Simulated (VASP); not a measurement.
# MoSe2: excitons from the Bethe-Salpeter equation

Aim: the optical spectrum of MoSe2 with the electron-hole interaction. The cell has space group P6_3/mmc. The start is a cell from a database of measured crystal structures.

Method: LDA, no spin polarisation; plane waves and PAW (Mo_sv, Se), in the first sound run; inputs show where later runs differ, in VASP 6.6.1.

The database entry behind the starting cell has ideal inner coordinates that were not refined, so it need not match the best structure at ambient conditions.

### Step 1. The starting structure

Symmetry: P6_3/mmc, No. 194, hexagonal system. The conventional cell has a = 3.288 Å, b = 3.288 Å, c = 12.900 Å, α = 90.00°, β = 90.00°, γ = 120.00°. Mo has 6 Se at 2.49 Å nearest. Nearest to Se lie 3 Mo at 2.49 Å. Farther neighbours and most contacts between anions are not listed.

### Step 2. Relaxation

The atoms are relaxed first inside the given cell, which is kept (ISIF = 2), since band edges depend on the positions.

INCAR

```
SYSTEM = MoSe2
PREC = Accurate
ENCUT = 400
EDIFF = 1E-06
NELM = 100
ISMEAR = 0
SIGMA = 0.05
LREAL = .FALSE.
ALGO = Normal
GGA = CA
NBANDS = 32
LASPH = .TRUE.
LWAVE = .FALSE.
LCHARG = .FALSE.
KPAR = 8
IBRION = 2
NSW = 60
ISIF = 2
EDIFFG = -0.01
```

POSCAR

```
MoSe2
1.0
    3.2880000000      0.0000000000      0.0000000000
   -1.6440000000      2.8474915276      0.0000000000
    0.0000000000      0.0000000000     12.9000000000
Mo Se
2 4
Direct
    0.6666666667      0.3333333333      0.7500000000
    0.3333333333      0.6666666667      0.2500000000
    0.6666666667      0.3333333333      0.3750000000
    0.3333333333      0.6666666667      0.8750000000
    0.6666666667      0.3333333333      0.1250000000
    0.3333333333      0.6666666667      0.6250000000
```

KPOINTS

```
Automatic mesh
0
Gamma
7 7 2
0 0 0
```

The projector-augmented-wave data sets are Mo_sv and Se (PBE family, release 64).

The run is started by

```
mpirun -np 8 vasp_std
```

Output:

```text
[banner, memory and clock lines left out]
running    8 mpi-ranks, on    1 nodes
 distrk:  each k-point on    1 cores,    8 groups
 distr:  one band on    1 cores,    1 groups

 POSCAR found type information on POSCAR MoSe
 POSCAR found :  2 types and       6 ions
|                                                                             |
|           W    W    AA    RRRRR   N    N  II  N    N   GGGG   !!!           |
|           W    W   A  A   R    R  NN   N  II  NN   N  G    G  !!!           |
|           W    W  A    A  R    R  N N  N  II  N N  N  G       !!!           |
|           W WW W  AAAAAA  RRRRR   N  N N  II  N  N N  G  GGG   !            |
|           WW  WW  A    A  R   R   N   NN  II  N   NN  G    G                |
|           W    W  A    A  R    R  N    N  II  N    N   GGGG   !!!           |
|                                                                             |
|     For optimal performance we recommend to set                             |
|       NCORE = 2 up to number-of-cores-per-socket                            |
|     NCORE specifies how many cores store one orbital (NPAR=cpu/NCORE).      |
|     This setting can greatly improve the performance of VASP for DFT.       |
|     The default, NCORE=1 might be grossly inefficient on modern             |
|     multi-core architectures or massively parallel machines. Do your        |
|     Unfortunately you need to use the default for GW and RPA                |
|     calculations (for HF NCORE is supported but not extensively tested      |
|     yet).                                                                   |
|                                                                             |

|                                                                             |
|               ----> ADVICE to this user running VASP <----                  |
|                                                                             |
|     You enforced a specific xc type in the INCAR file but a different       |
|     [... a line on the potential file left out ...]
|     I HOPE YOU KNOW WHAT YOU ARE DOING!                                     |
|                                                                             |

 LDA part: xc-table for (Slater(with rela. corr.)+CA(PZ))
 , standard interpolation
 POSCAR, INCAR and KPOINTS ok, starting setup
 FFT: planning ... GRIDC
 FFT: planning ... GRID_SOFT
 FFT: planning ... GRID
 WAVECAR not read
 entering main loop
       N       E                     dE             d eps       ncg     rms          rms(c)
DAV:   1     0.371262538374E+03    0.37126E+03   -0.25548E+04  1160   0.124E+03
DAV:   2    -0.276697065947E+02   -0.39893E+03   -0.38920E+03  1256   0.340E+02
DAV:   3    -0.472591968708E+02   -0.19589E+02   -0.19407E+02  1288   0.661E+01
DAV:   4    -0.476270021089E+02   -0.36781E+00   -0.36679E+00  1304   0.883E+00
DAV:   5    -0.476330190060E+02   -0.60169E-02   -0.60122E-02  1296   0.100E+00    0.294E+01
DAV:   6    -0.460701933116E+02    0.15628E+01   -0.14466E+01  1112   0.206E+01    0.778E+00
DAV:   7    -0.457134855130E+02    0.35671E+00   -0.81753E+00  1096   0.139E+01    0.739E+00
DAV:   8    -0.453587975966E+02    0.35469E+00   -0.12472E+00  1288   0.608E+00    0.185E+00
DAV:   9    -0.453582435329E+02    0.55406E-03   -0.11537E-01  1288   0.161E+00    0.918E-01
DAV:  10    -0.453544955064E+02    0.37480E-02   -0.23106E-02  1312   0.921E-01    0.115E-01
DAV:  11    -0.453545352132E+02   -0.39707E-04   -0.73336E-04  1224   0.140E-01    0.694E-02
DAV:  12    -0.453544868892E+02    0.48324E-04   -0.27683E-04  1312   0.906E-02    0.153E-02
DAV:  13    -0.453544873071E+02   -0.41784E-06   -0.20823E-05  1240   0.223E-02    0.139E-02
DAV:  14    -0.453544870321E+02    0.27492E-06   -0.41296E-06  1120   0.102E-02
   1 F= -.45354487E+02 E0= -.45354487E+02  d E =-.453545E+02
 curvature:   0.00 expect dE= 0.000E+00 dE for cont linesearch  0.000E+00
 trial: gam= 0.00000 g(F)=  0.933E-01 g(S)=  0.000E+00 ort = 0.000E+00 (trialstep = 0.100E+01)
 search vector abs. value=  0.933E-01
 bond charge predicted
       N       E                     dE             d eps       ncg     rms          rms(c)
DAV:   1    -0.453920657156E+02   -0.37578E-01   -0.41032E+00  1032   0.760E+00    0.154E+00
DAV:   2    -0.454065681081E+02   -0.14502E-01   -0.18869E-01  1176   0.163E+00    0.774E-01
DAV:   3    -0.454062889100E+02    0.27920E-03   -0.20169E-03  1248   0.218E-01    0.382E-01
DAV:   4    -0.454062640546E+02    0.24855E-04   -0.47503E-04  1280   0.106E-01    0.652E-02
DAV:   5    -0.454062381214E+02    0.25933E-04   -0.11803E-04  1224   0.560E-02    0.157E-02
DAV:   6    -0.454062342567E+02    0.38647E-05   -0.16878E-05  1112   0.185E-02    0.115E-02
DAV:   7    -0.454062341210E+02    0.13573E-06   -0.27054E-06   976   0.704E-03
   2 F= -.45406234E+02 E0= -.45406234E+02  d E =-.517471E-01
 trial-energy change:   -0.051747  1 .order   -0.052346   -0.093298   -0.011394
 step:   1.1465(harm=  1.1391)  dis= 0.03846  next Energy=   -45.407067 (dE=-0.526E-01)
 bond charge predicted
       N       E                     dE             d eps       ncg     rms          rms(c)
DAV:   1    -0.454067607880E+02   -0.52653E-03   -0.88361E-02  1032   0.111E+00    0.227E-01
DAV:   2    -0.454070695646E+02   -0.30878E-03   -0.40149E-03  1184   0.238E-01    0.109E-01
DAV:   3    -0.454070633140E+02    0.62506E-05   -0.42198E-05  1112   0.316E-02    0.555E-02
DAV:   4    -0.454070622735E+02    0.10405E-05   -0.95800E-06  1032   0.144E-02    0.423E-03
DAV:   5    -0.454070619212E+02    0.35233E-06   -0.22441E-06   824   0.757E-03
   3 F= -.45407062E+02 E0= -.45407062E+02  d E =-.525749E-01
 curvature:  -0.57 expect dE=-0.127E-07 dE for cont linesearch -0.127E-07
 trial: gam= 0.00000 g(F)=  0.224E-07 g(S)=  0.000E+00 ort =-0.458E-04 (trialstep = 0.103E+01)
 search vector abs. value=  0.225E-07
 reached required accuracy - stopping structural energy minimisation
```

Elapsed: 7.6 s, on 8 MPI ranks of Intel Xeon 6975P-C (Granite Rapids), shared host; peak memory 1.7 GiB.

The logs omit lines about the potential files and the build; timing stands in the text.

From OUTCAR (step 2):

```text
ion  position               nearest neighbor table
   1  0.667  0.333  0.750-   4 2.49   6 2.49   4 2.49   6 2.49   4 2.49   6 2.49
   2  0.333  0.667  0.250-   3 2.49   5 2.49   3 2.49   5 2.49   3 2.49   5 2.49
   3  0.667  0.333  0.375-   2 2.49   2 2.49   2 2.49
   4  0.333  0.667  0.875-   1 2.49   1 2.49   1 2.49
   5  0.667  0.333  0.125-   2 2.49   2 2.49   2 2.49
   6  0.333  0.667  0.625-   1 2.49   1 2.49   1 2.49

  LATTYP: Found a hexagonal cell.
 ALAT       =     3.2880000000
 C/A-ratio  =     3.9233576642

 Subroutine GETGRP returns: Found 24 space group operations
 (whereof 12 operations were pure point group operations)

The static configuration has the point symmetry D_3d.
 The point group associated with its full space group is D_6h.

 Found     16 irreducible k-points:

   k-points           NKPTS =     16   k-points in BZ     NKDIM =     16   number of bands    NBANDS=     32

   dimension x,y,z NGX =    24 NGY =   24 NGZ =   84
   dimension x,y,z NGXF=    48 NGYF=   48 NGZF=  168

   ENCUT  =  400.0 eV  29.40 Ry    5.42 a.u.   5.36  5.36 21.04*2*pi/ulx,y,z

   NELECT =      52.0000    total number of electrons

 k-points in reciprocal lattice and weights: Automatic mesh
   0.00000000  0.00000000  0.00000000       0.010
   0.14285714  0.00000000  0.00000000       0.061
   0.28571429 -0.00000000  0.00000000       0.061
   0.42857143  0.00000000  0.00000000       0.061
   0.14285714  0.14285714  0.00000000       0.061
   0.28571429  0.14285714  0.00000000       0.122
   0.42857143  0.14285714  0.00000000       0.061
   0.28571429  0.28571429  0.00000000       0.061
   0.00000000  0.00000000  0.50000000       0.010
[...]
0.42857143  0.14285714  0.50000000       0.061
   0.28571429  0.28571429  0.50000000       0.061

 average (electrostatic) potential at core
       1 -75.2715       2 -75.2715       3 -51.8796       4 -51.8796       5 -51.8796
       6 -51.8796

 E-fermi :   6.5445

 k-point     1 :       0.0000    0.0000    0.0000
  band No.  band energies     occupation
    ...
     22       4.6252      2.00000
     23       4.6252      2.00000
     24       5.0958      2.00000
     25       5.4499      2.00000
     26       6.2384      2.00000
     27       8.6837      0.00000
     28       8.6837      0.00000
     29       8.7482      0.00000
     30       8.7482      0.00000
     31       8.8926      0.00000
    ...

 k-point     2 :       0.1429    0.0000    0.0000
  band No.  band energies     occupation
    ...
     22       4.2136      2.00000
     23       4.5879      2.00000
     24       5.1281      2.00000
     25       5.5569      2.00000
     26       5.7429      2.00000
     27       7.9876      0.00000
     28       8.1662      0.00000
     29       8.4175      0.00000
     30       8.4455      0.00000
     31       8.4687      0.00000
    ...

 k-point     3 :       0.2857   -0.0000    0.0000
  band No.  band energies     occupation
    ...
     22       4.4728      2.00000
     23       4.5721      2.00000
     24       4.7261      2.00000
     25       4.7410      2.00000
     26       4.9193      2.00000
     27       7.3623      0.00000
     28       7.8618      0.00000
     29       8.0896      0.00000
     30       8.2372      0.00000
     31       8.2789      0.00000
    ...

  Total       -2.0667579     -2.0667579     -0.7606309      0.0000000      0.0000000      0.0000000
  in kB      -27.4167657    -27.4167657    -10.0902192      0.0000000      0.0000000      0.0000000
  external PRESSURE =     -21.6412502 kB  Pullay stress =       0.0000000 kB

  energy-cutoff  :      400.00
  volume of cell :      120.78
      direct lattice vectors                 reciprocal lattice vectors
     3.288000000  0.000000000  0.000000000     0.304136253  0.175593148  0.000000000
    -1.644000000  2.847491528  0.000000000     0.000000000  0.351186295  0.000000000
     0.000000000  0.000000000 12.900000000     0.000000000  0.000000000  0.077519380

 POSITION                                       TOTAL-FORCE (eV/Angst)
 -----------------------------------------------------------------------------------
      1.64400      0.94916      9.67500         0.000000      0.000000     -0.000000
     -0.00000      1.89833      3.22500        -0.000000     -0.000000     -0.000000
      1.64400      0.94916      4.87596         0.000000      0.000000     -0.000341
     -0.00000      1.89833     11.32596        -0.000000      0.000000     -0.000341
      1.64400      0.94916      1.57404         0.000000     -0.000000      0.000341
     -0.00000      1.89833      8.02404        -0.000000     -0.000000      0.000341
 -----------------------------------------------------------------------------------
    total drift:                               -0.000000      0.000000     -0.000000

  FREE ENERGIE OF THE ION-ELECTRON SYSTEM (eV)
  ---------------------------------------------------
  free  energy   TOTEN  =       -45.4070619212 eV

  energy  without entropy=      -45.4070619212  energy(sigma->0) =      -45.40706192

 reached required accuracy - stopping structural energy minimisation

[... 3 further parts left out ...]
```

CONTCAR:

```
MoSe2
   1.00000000000000
     3.2879999999999998    0.0000000000000000    0.0000000000000000
    -1.6439999999999999    2.8474915275999999    0.0000000000000000
     0.0000000000000000    0.0000000000000000   12.9000000000000004
  Mo              Se
     2     4
Direct
     0.6666666667000030    0.3333333332999970    0.7500000000000000
     0.3333333332999970    0.6666666667000030    0.2500000000000000
     0.6666666667000030    0.3333333332999970    0.3779812663902355
     0.3333333332999970    0.6666666667000030    0.8779812663902355
     0.6666666667000030    0.3333333332999970    0.1220187336097644
     0.3333333332999970    0.6666666667000030    0.6220187336097645
```

The PAW data sets were made with PBE, though LDA sets exist; this is a small mismatch. The run keeps the 24 symmetry operations of its start, so it cannot find a distortion of lower symmetry.

Step by step:

| step | energy less that of the first step (eV) | largest force (eV/Å) |
| --- | --- | --- |
| 1 | 0.0000 | 0.6953 |
| 2 | -0.0517 | 0.0849 |
| 3 | -0.0526 | 0.0003 |

The atoms that moved most (Å):

| atom | dx | dy | dz | length |
| --- | --- | --- | --- | --- |
| Se4 | 0.000 | 0.000 | 0.038 | 0.038 |
| Se6 | 0.000 | 0.000 | -0.038 | 0.038 |
| Se5 | 0.000 | 0.000 | -0.038 | 0.038 |
| Se3 | 0.000 | 0.000 | 0.038 | 0.038 |

The relaxed structure:

```cif
data_structure
_symmetry_space_group_name_H-M 'P 1'
_symmetry_Int_Tables_number 1
_cell_length_a 3.2880
_cell_length_b 3.2880
_cell_length_c 12.9000
_cell_angle_alpha 90.000
_cell_angle_beta 90.000
_cell_angle_gamma 120.000
_cell_volume 120.78
loop_
_atom_site_label
_atom_site_type_symbol
_atom_site_fract_x
_atom_site_fract_y
_atom_site_fract_z
_atom_site_occupancy
Mo1 Mo 0.66667 0.33333 0.75000 1
Mo2 Mo 0.33333 0.66667 0.25000 1
Se3 Se 0.66667 0.33333 0.37798 1
Se4 Se 0.33333 0.66667 0.87798 1
Se5 Se 0.66667 0.33333 0.12202 1
Se6 Se 0.33333 0.66667 0.62202 1
```

Numbers from this step:

| Quantity | Value |
| --- | --- |
| free energy (TOTEN) | -45.41 eV |
| Fermi energy | 6.545 eV |
| pressure | -2.164 GPa |

At LDA, with these data sets, the largest force is down to 3.4e-4 eV/Å.

(Continued in part 2 of 4.)

[Lines on the potential files, build, host, timing and source positions are cut from VASP's logs without a mark.]

[Logs are printed without paths, hosts, clocks, repeated set-up lines and the standing remarks that a program may print on its own settings, such as how far it seeks lower states.]

[Hosts, paths, dates, database ids (printed as entryN), source tags and the programs' standing remarks are cut or masked in the printed files.]

[Pressures printed for these runs are not shown converged in the cutoff: they can be off by several GPa and have the wrong sign.]

[In band tables of VASP the shares of atoms and orbitals are scaled to a sum of 1 inside the atoms' spheres.]
